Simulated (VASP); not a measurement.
# HfS2 with PBEsol: from relaxation to properties, part 2 of 7

How well does PBEsol reproduce what experiment finds for HfS2? The cell is relaxed first, and properties follow on it. The start is a computed cell from the Materials Project.

VASP 6.6.1; PBEsol; plane waves and PAW (Hf_pv, S).

So far, gap on the k-mesh (eV): step 2 (full relaxation (PBEsol)) 1.00. The relaxed cell has a = 3.590, c = 5.925 Å (conventional setting).

**4. Density, ELF and potential (PBEsol)**

The relaxed cell gets a fresh self-consistent run, on a basis set for its own volume, to fix the density and to check the remaining stress.

INCAR reads:

```
SYSTEM = HfS2
PREC = Accurate
ENCUT = 400
EDIFF = 1E-06
NELM = 100
ISMEAR = 0
SIGMA = 0.05
LREAL = .FALSE.
ALGO = Normal
GGA = PS
NBANDS = 17
LASPH = .TRUE.
LORBIT = 11
LWAVE = .FALSE.
LCHARG = .TRUE.
ISIF = 2
LELF = .TRUE.
LVHAR = .TRUE.
```

POSCAR reads:

```
HfS2
1.0
    3.5899628157      0.0000000000      0.0000000000
   -1.7949814079      3.1089989970      0.0000000000
    0.0000000000      0.0000000000      5.9246702216
Hf S
1 2
Direct
    0.0000000000      0.0000000000      0.0000000000
    0.6666666700      0.3333333300      0.7559749979
    0.3333333300      0.6666666700      0.2440250021
```

KPOINTS reads:

```
Automatic mesh
0
Gamma
7 7 4
0 0 0
```

PAW data sets: Hf_pv and S (PBE family, release 64).

Started as:

```sh
mpirun -np 2 vasp_std
```

The log of the run:

```text
[banner, memory and clock lines left out]
running    2 mpi-ranks, on    1 nodes
 distrk:  each k-point on    2 cores,    1 groups
 distr:  one band on    1 cores,    2 groups

 POSCAR found type information on POSCAR HfS
 POSCAR found :  2 types and       3 ions
 [... a notice as in an earlier step ...]

 LDA part: xc-table for (Slater+PW92), standard interpolation
|                                                                             |
|           W    W    AA    RRRRR   N    N  II  N    N   GGGG   !!!           |
|           W    W   A  A   R    R  NN   N  II  NN   N  G    G  !!!           |
|           W    W  A    A  R    R  N N  N  II  N N  N  G       !!!           |
|           W WW W  AAAAAA  RRRRR   N  N N  II  N  N N  G  GGG   !            |
|           WW  WW  A    A  R   R   N   NN  II  N   NN  G    G                |
|           W    W  A    A  R    R  N    N  II  N    N   GGGG   !!!           |
|                                                                             |
|     The number of bands has been changed from the values supplied in        |
|     The orbitals not found in the WAVECAR file will be initialized with     |
|     random numbers, which is usually adequate. For correlated               |
|     calculations, however, you should redo the groundstate calculation.     |
|     I found NBANDS = 17. Now, NBANDS = 18.                                  |
|                                                                             |

 POSCAR, INCAR and KPOINTS ok, starting setup
 FFT: planning ... GRIDC
 FFT: planning ... GRID_SOFT
 FFT: planning ... GRID
 WAVECAR not read
 entering main loop
       N       E                     dE             d eps       ncg     rms          rms(c)
DAV:   1     0.748176021025E+02    0.74818E+02   -0.94646E+03  1016   0.881E+02
DAV:   2    -0.212435000203E+02   -0.96061E+02   -0.93684E+02  1334   0.210E+02
DAV:   3    -0.256307712763E+02   -0.43873E+01   -0.43703E+01  1296   0.397E+01
DAV:   4    -0.256821922883E+02   -0.51421E-01   -0.51396E-01  1380   0.506E+00
DAV:   5    -0.256831483195E+02   -0.95603E-03   -0.95596E-03  1318   0.639E-01    0.524E+01
DAV:   6    -0.241780693084E+02    0.15051E+01   -0.36349E+00  1160   0.930E+00    0.378E+01
DAV:   7    -0.241255786457E+02    0.52491E-01   -0.16002E+00  1188   0.709E+00    0.316E+00
DAV:   8    -0.240623617459E+02    0.63217E-01   -0.26353E-01  1078   0.290E+00    0.192E+00
DAV:   9    -0.240594071594E+02    0.29546E-02   -0.30015E-02  1230   0.991E-01    0.632E-01
DAV:  10    -0.240595231430E+02   -0.11598E-03   -0.28819E-03  1122   0.280E-01    0.339E-01
DAV:  11    -0.240595644963E+02   -0.41353E-04   -0.15329E-04  1314   0.781E-02    0.182E-01
DAV:  12    -0.240595523242E+02    0.12172E-04   -0.49987E-05  1126   0.377E-02    0.193E-02
DAV:  13    -0.240595541592E+02   -0.18350E-05   -0.49806E-06  1262   0.126E-02    0.463E-03
DAV:  14    -0.240595542451E+02   -0.85908E-07   -0.24277E-07   672   0.269E-03
   1 F= -.24059554E+02 E0= -.24059554E+02  d E =-.157076E-21
```

Elapsed: 13 s, on 2 MPI ranks of Intel Xeon Platinum 8375C at 2.90GHz (Ice Lake), shared host; peak memory 0.27 GiB.

From OUTCAR (step 4):

```text
The static configuration has the point symmetry D_3d.

 Found     28 irreducible k-points:

   k-points           NKPTS =     28   k-points in BZ     NKDIM =     28   number of bands    NBANDS=     18

   NELECT =      22.0000    total number of electrons

 E-fermi :   3.6005

 k-point     1 :       0.0000    0.0000    0.0000
  band No.  band energies     occupation
    ...
      7       0.5123      2.00000
      8       0.5123      2.00000
      9       3.2508      2.00000
     10       3.2762      2.00000
     11       3.2762      2.00000
     12       5.2395      0.00000
     13       5.2395      0.00000
     14       5.8000      0.00000
     15       8.7765      0.00000
     16       8.7765      0.00000
    ...

 k-point     3 :       0.2857   -0.0000    0.0000
  band No.  band energies     occupation
    ...
      7      -0.0521      2.00000
      8       0.2467      2.00000
      9       0.8189      2.00000
     10       2.1654      2.00000
     11       2.5550      2.00000
     12       4.7201      0.00000
     13       6.7106      0.00000
     14       6.9187      0.00000
     15       9.0977      0.00000
     16       9.1829      0.00000
    ...

  Total       -0.0133628     -0.0133628      0.0059772      0.0000000      0.0000000      0.0000000
  in kB       -0.3237676     -0.3237676      0.1448213      0.0000000      0.0000000      0.0000000
  external PRESSURE =      -0.1675713 kB  Pullay stress =       0.0000000 kB

 POSITION                                       TOTAL-FORCE (eV/Angst)
 -----------------------------------------------------------------------------------
      0.00000      0.00000      0.00000        -0.000000      0.000000      0.000000
      1.79498      1.03633      4.47890        -0.000000     -0.000000     -0.000992
     -0.00000      2.07267      1.44577         0.000000      0.000000      0.000992
 -----------------------------------------------------------------------------------
    total drift:                               -0.000000      0.000000      0.000000

  FREE ENERGIE OF THE ION-ELECTRON SYSTEM (eV)
  ---------------------------------------------------
  free  energy   TOTEN  =       -24.0595542451 eV

  energy  without entropy=      -24.0595542451  energy(sigma->0) =      -24.05955425

[... 11 parts as in an earlier step ...]

[... 2 further parts left out ...]
```

This step gave:

```
SCF cycles   : 14
bands        : 18
Fermi energy : 3.600 eV
pressure     : -0.01676 GPa
```

Valence electrons inside each PAW sphere by angular momentum. Sphere charges, by row:

```
atom  s (e)  p (e)  d (e)  tot (e)
 Hf1  0.316  6.553  1.486    8.355
  S2  1.337   2.41      0    3.747
  S3  1.337   2.41      0    3.747
```

ELF in the ac plane at fractional y = 0.000, with atoms of Hf within 0.2 Å of it. It is the smooth field of the valence electrons, not physical close to the nuclei.

Ten even steps from '0' (0.01) to '9' (0.79), each cell a mean:
```
01542133212541
34542355532454
55423678752245
22126899985212
00147999997310
01258999997420
01257999997420
00136899885310
00024677653100
00001233321000
00000000000000
00000000000000
00001122210000
00013566653100
00136789875210
01247999987410
01258999997420
00148999997410
11136899985211
44324688863234
45532356532455
02542234312541
00452122212530
```
Columns run along a (3.6 Å), rows up along c (5.9 Å). Atoms in or near the plane, at fractional coordinates: Hf at (0.00, 0.00).

Electrostatic potential energy in the ac plane at fractional y = 0.000, with atoms of Hf within 0.2 Å of it. With pseudopotentials it is smooth inside the atoms' cores, unlike the true potential.

Values in eV, 23 rows by 14 columns, each cell a mean:
```
-23 -23 -20 -15  -9  -3   0   1   0  -4 -11 -16 -21 -23
-22 -20 -17 -13  -7  -2   1   1   0  -3  -9 -14 -18 -21
-17 -16 -14  -9  -4  -1   0   1   0  -1  -5 -11 -14 -17
-12 -11  -8  -4  -1   0   0  -1  -1   0  -2  -5  -8 -11
 -5  -4  -2   0   0   0  -1  -2  -1   0   0  -1  -2  -4
  0   1   1   2   1   0  -1  -2  -1   0   2   2   1   0
  3   3   3   3   3   1   0  -1   0   1   3   3   3   3
  4   4   4   4   4   3   2   2   2   3   4   4   4   4
  5   5   5   5   5   4   4   3   4   4   5   5   5   5
  5   5   5   5   5   5   5   5   5   5   5   5   5   5
  6   6   6   6   5   5   5   5   5   5   5   6   6   6
  6   6   6   6   5   5   5   5   5   5   6   6   6   6
  5   5   5   5   5   5   5   5   5   5   5   5   5   5
  5   5   5   5   5   4   4   4   4   4   5   5   5   5
  5   5   5   4   4   3   2   2   2   3   4   4   5   5
  3   4   4   4   3   2   0   0   1   2   3   4   4   3
  1   1   2   2   2   0  -1  -2  -1   1   2   2   2   1
 -3  -3  -1   0   0   0  -1  -2  -1   0   1   0  -2  -3
-10  -9  -6  -3  -1   0  -1  -1  -1   0  -1  -4  -7  -9
-16 -15 -12  -8  -3  -1   0   0   0  -1  -4  -9 -13 -15
-21 -20 -17 -12  -6  -2   1   1   0  -2  -8 -14 -17 -20
-23 -22 -20 -15  -9  -3   0   1   0  -4 -11 -16 -20 -23
-23 -23 -21 -16 -10  -4   0   1   0  -5 -12 -17 -22 -23
```
Columns run along a (3.6 Å; values clipped at the 3rd and 97th percentile), rows up along c (5.9 Å). Atoms in or near the plane, at fractional coordinates: Hf at (0.00, 0.00).

Valence density in the ac plane at fractional y = 0.000, with atoms of Hf within 0.2 Å of it. It is the smooth field of the valence electrons, not physical close to the nuclei.

Ten even steps from '0' (0.0 e/Å³) to '9' (3.5 e/Å³), each cell a mean:
```
98620000001369
76410000000246
33210000000123
10000011000001
00000011100000
00000011100000
00000000000000
00000000000000
00000000000000
00000000000000
00000000000000
00000000000000
00000000000000
00000000000000
00000000000000
00000000000000
00000011100000
00000011100000
00000011100000
22100000000112
65310000000246
98620000001368
99731000001479
```
Columns run along a (3.6 Å), rows up along c (5.9 Å). Atoms in or near the plane, at fractional coordinates: Hf at (0.00, 0.00).

In this run the pressure is -0.02 GPa, small enough to go on.

**5. Bands along the symmetry lines (PBEsol)**

The mesh alone shows little of the dispersion and can miss band extrema, so KPOINTS_OPT adds a path through the symmetry points after the self-consistent cycle.

INCAR reads:

```
SYSTEM = HfS2
PREC = Accurate
ENCUT = 400
EDIFF = 1E-06
NELM = 100
ISMEAR = 0
SIGMA = 0.05
LREAL = .FALSE.
ALGO = Normal
GGA = PS
NBANDS = 24
LASPH = .TRUE.
LORBIT = 11
LWAVE = .FALSE.
LCHARG = .FALSE.
KPAR = 2
```

POSCAR is that of step 4.

KPOINTS is that of step 4.

KPOINTS_OPT reads:

```
Line mode
16
Line-mode
Reciprocal
  0.00000000   0.00000000   0.00000000 GAMMA
  0.50000000   0.00000000   0.00000000 M

  0.50000000   0.00000000   0.00000000 M
  0.33333333   0.33333333   0.00000000 K

  0.33333333   0.33333333   0.00000000 K
  0.00000000   0.00000000   0.00000000 GAMMA

  0.00000000   0.00000000   0.00000000 GAMMA
  0.00000000   0.00000000   0.50000000 A

  0.00000000   0.00000000   0.50000000 A
  0.50000000   0.00000000   0.50000000 L

  0.50000000   0.00000000   0.50000000 L
  0.33333333   0.33333333   0.50000000 H

  0.33333333   0.33333333   0.50000000 H
  0.00000000   0.00000000   0.50000000 A

  0.50000000   0.00000000   0.50000000 L
  0.50000000   0.00000000   0.00000000 M

  0.33333333   0.33333333   0.00000000 K
  0.33333333   0.33333333   0.50000000 H
```

Started as:

```sh
mpirun -np 2 vasp_std
```

The log of the run:

```text
[... set-up lines as in an earlier step ...]
 entering main loop
       N       E                     dE             d eps       ncg     rms          rms(c)
DAV:   1     0.777500760620E+02    0.77750E+02   -0.87985E+03  1344   0.661E+02
DAV:   2    -0.208541724170E+02   -0.98604E+02   -0.94083E+02  1656   0.181E+02
DAV:   3    -0.256264500110E+02   -0.47723E+01   -0.47492E+01  1776   0.337E+01
DAV:   4    -0.256821505828E+02   -0.55701E-01   -0.55694E-01  1568   0.430E+00
DAV:   5    -0.256831528651E+02   -0.10023E-02   -0.10023E-02  1888   0.551E-01    0.524E+01
DAV:   6    -0.241762698542E+02    0.15069E+01   -0.26413E+00  1544   0.698E+00    0.374E+01
DAV:   7    -0.241268320127E+02    0.49438E-01   -0.11984E+00  1712   0.556E+00    0.338E+00
DAV:   8    -0.240638029095E+02    0.63029E-01   -0.22699E-01  1536   0.232E+00    0.155E+00
DAV:   9    -0.240591839018E+02    0.46190E-02   -0.28215E-02  1728   0.840E-01    0.680E-01
DAV:  10    -0.240595141366E+02   -0.33023E-03   -0.47195E-03  1496   0.286E-01    0.432E-01
DAV:  11    -0.240595600504E+02   -0.45914E-04   -0.12508E-04  1760   0.606E-02    0.132E-01
DAV:  12    -0.240595520433E+02    0.80071E-05   -0.36382E-05  1600   0.290E-02    0.247E-02
DAV:  13    -0.240595541448E+02   -0.21015E-05   -0.60649E-06  1760   0.103E-02    0.429E-03
DAV:  14    -0.240595542868E+02   -0.14208E-06   -0.63315E-07  1304   0.345E-03
   1 F= -.24059554E+02 E0= -.24059554E+02  d E =-.278022E-13
 Start KPOINTS_OPT (optional k-point list driver)
k-point batch [1-28\144]
       N       E                     dE             ncg
DAV:   1    -0.255828855274E+04   -0.15808E+05     1352
DAV:   2    -0.515968785764E+04   -0.26014E+04     1696
DAV:   3    -0.527812455117E+04   -0.11844E+03     1792
DAV:   4    -0.527953932322E+04   -0.14148E+01     1640
DAV:   5    -0.527956403094E+04   -0.24708E-01     1840
DAV:   6    -0.527956461583E+04   -0.58490E-03     1688
DAV:   7    -0.527956463158E+04   -0.15749E-04     1800
DAV:   8    -0.527956463199E+04   -0.40855E-06     1200
[...]
k-point batch [141-144\144]
       N       E                     dE             ncg
DAV:   1     0.164847693341E+05   -0.33567E+04      192
DAV:   2     0.160984099122E+05   -0.38636E+03      264
DAV:   3     0.160817853434E+05   -0.16625E+02      248
DAV:   4     0.160815931908E+05   -0.19215E+00      240
DAV:   5     0.160815900560E+05   -0.31348E-02      272
DAV:   6     0.160815899892E+05   -0.66790E-04      216
DAV:   7     0.160815899873E+05   -0.18411E-05      272
DAV:   8     0.160815899873E+05   -0.46315E-07      160
```

Run time: 47 s. Hardware: 2 MPI ranks; peak memory 0.35 GiB.

OUTCAR, selected parts (step 5):

```text
   k-points           NKPTS =     28   k-points in BZ     NKDIM =     28   number of bands    NBANDS=     24

   NELECT =      22.0000    total number of electrons

 E-fermi :   3.5165

 k-point     1 :       0.0000    0.0000    0.0000
  band No.  band energies     occupation
    ...
      7       0.5123      2.00000
      8       0.5123      2.00000
      9       3.2507      2.00000
     10       3.2761      2.00000
     11       3.2761      2.00000
     12       5.2395      0.00000
     13       5.2395      0.00000
     14       5.8001      0.00000
     15       8.7765      0.00000
     16       8.7765      0.00000
    ...

  Total       -0.0127990     -0.0127990      0.0078336      0.0000000      0.0000000      0.0000000
  in kB       -0.3101071     -0.3101071      0.1898014      0.0000000      0.0000000      0.0000000
  external PRESSURE =      -0.1434709 kB  Pullay stress =       0.0000000 kB

 POSITION                                       TOTAL-FORCE (eV/Angst)
 -----------------------------------------------------------------------------------
      0.00000      0.00000      0.00000        -0.000000      0.000000     -0.000000
      1.79498      1.03633      4.47890         0.000000      0.000000     -0.001246
     -0.00000      2.07267      1.44577        -0.000000      0.000000      0.001246
 -----------------------------------------------------------------------------------
    total drift:                               -0.000000      0.000000      0.000000

  FREE ENERGIE OF THE ION-ELECTRON SYSTEM (eV)
  ---------------------------------------------------
  free  energy   TOTEN  =       -24.0595542868 eV

  energy  without entropy=      -24.0595542868  energy(sigma->0) =      -24.05955429

[... 8 parts as in an earlier step ...]

[... 8 further parts left out ...]
```

Spin-orbit coupling is off here; with elements this heavy it splits and shifts levels by tenths of an eV or more.

This step gave:

```
bands                             : 24
Fermi energy                      : 3.517 eV
pressure                          : -0.01435 GPa
least gap on mesh and path        : 0.9381 eV
least direct gap on mesh and path : 1.776 eV
valence top at k                  : 0.1, 0, 0
conduction bottom at k            : 0.5, 0, 0.5
```

The electronic bands at the labelled points (eV, zero at the valence-band top; v1 is the highest filled band, c1 the lowest empty one):

| point | v4 | v3 | v2 | v1 | c1 | c2 | c3 | c4 |
| --- | --- | --- | --- | --- | --- | --- | --- | --- |
| Γ | -2.78 | -0.04 | -0.01 | -0.01 | 1.95 | 1.95 | 2.51 | 5.49 |
| 0.47 of the way | -2.55 | -2.52 | -0.96 | -0.38 | 1.59 | 3.14 | 3.34 | 5.42 |
| M | -2.61 | -2.50 | -1.99 | -1.27 | 1.12 | 4.13 | 4.20 | 6.22 |
| 0.53 of the way | -2.66 | -2.35 | -2.31 | -1.70 | 2.16 | 3.79 | 3.89 | 5.67 |
| K | -3.63 | -2.20 | -2.20 | -1.69 | 2.60 | 3.73 | 3.73 | 5.71 |
| 0.53 of the way | -2.99 | -2.36 | -1.58 | -0.48 | 2.12 | 2.69 | 3.86 | 5.01 |
| Γ | -2.78 | -0.04 | -0.01 | -0.01 | 1.95 | 1.95 | 2.51 | 5.49 |
| 0.47 of the way | -2.76 | -0.84 | -0.07 | -0.07 | 1.93 | 1.93 | 2.73 | 5.67 |
| A | -2.74 | -1.90 | -0.14 | -0.14 | 1.91 | 1.91 | 2.86 | 5.91 |
| 0.53 of the way | -2.52 | -2.32 | -1.03 | -0.88 | 1.39 | 3.40 | 3.83 | 5.17 |
| L | -2.64 | -2.46 | -1.03 | -0.93 | 0.94 | 4.12 | 4.24 | 5.59 |
| 0.47 of the way | -2.56 | -2.54 | -1.84 | -1.21 | 1.70 | 3.90 | 3.92 | 5.54 |
| H | -3.80 | -2.23 | -1.87 | -1.87 | 2.79 | 3.32 | 3.32 | 6.35 |
| 0.53 of the way | -2.64 | -2.03 | -1.64 | -0.83 | 2.36 | 2.37 | 4.15 | 5.16 |
| A | -2.74 | -1.90 | -0.14 | -0.14 | 1.91 | 1.91 | 2.86 | 5.91 |
| jump to L | -2.64 | -2.46 | -1.03 | -0.93 | 0.94 | 4.12 | 4.24 | 5.59 |
| 0.53 of the way | -2.57 | -2.49 | -1.48 | -1.16 | 1.07 | 4.13 | 4.22 | 5.73 |
| M | -2.61 | -2.50 | -1.99 | -1.27 | 1.12 | 4.13 | 4.20 | 6.22 |
| jump to K | -3.63 | -2.20 | -2.20 | -1.69 | 2.60 | 3.73 | 3.73 | 5.71 |
| 0.53 of the way | -3.73 | -2.02 | -2.02 | -1.98 | 2.71 | 3.49 | 3.49 | 6.06 |
| H | -3.80 | -2.23 | -1.87 | -1.87 | 2.79 | 3.32 | 3.32 | 6.35 |

Of the projections kept (Hf, S), the largest for each band there; the rest of the weight can lie on other orbitals:

| point | v4 | v3 | v2 | v1 | c1 | c2 | c3 | c4 |
| --- | --- | --- | --- | --- | --- | --- | --- | --- |
| Γ | S 0.53 | S 0.97 | S 0.93 | S 0.93 | Hf 0.98 | Hf 0.98 | Hf 0.89 | Hf 0.63 |
| M | S 0.62 | S 0.58 | S 0.83 | S 0.82 | Hf 0.76 | Hf 1.00 | Hf 0.97 | Hf 0.89 |
| K | S 0.61 | S 0.72 | S 0.72 | S 0.76 | Hf 0.98 | Hf 0.77 | Hf 0.77 | Hf 0.88 |
| Γ | S 0.53 | S 0.97 | S 0.93 | S 0.93 | Hf 0.98 | Hf 0.98 | Hf 0.89 | Hf 0.63 |
| A | S 0.52 | S 0.96 | S 0.94 | S 0.94 | Hf 0.98 | Hf 0.98 | Hf 0.79 | Hf 0.62 |
| L | S 0.60 | S 0.65 | S 0.81 | S 0.85 | Hf 0.85 | Hf 1.00 | Hf 0.97 | Hf 0.60 |

The path lowers the gap by 0.06 eV against the mesh alone, so a band edge lies off the mesh.

[end of part 2 of 7]

[Lines on the potential files, build, host, timing and source positions are cut from VASP's logs without a mark.]

[Logs are printed without paths, hosts, clocks, repeated set-up lines and the standing remarks that a program may print on its own settings, such as how far it seeks lower states.]

[Hosts, paths, dates, database ids (printed as entryN), source tags and the programs' standing remarks are cut or masked in the printed files.]

[A measured line is paired with the nearest computed mode of its activity, which favours agreement.]

[In band tables of VASP the shares of atoms and orbitals are scaled to a sum of 1 inside the atoms' spheres.]
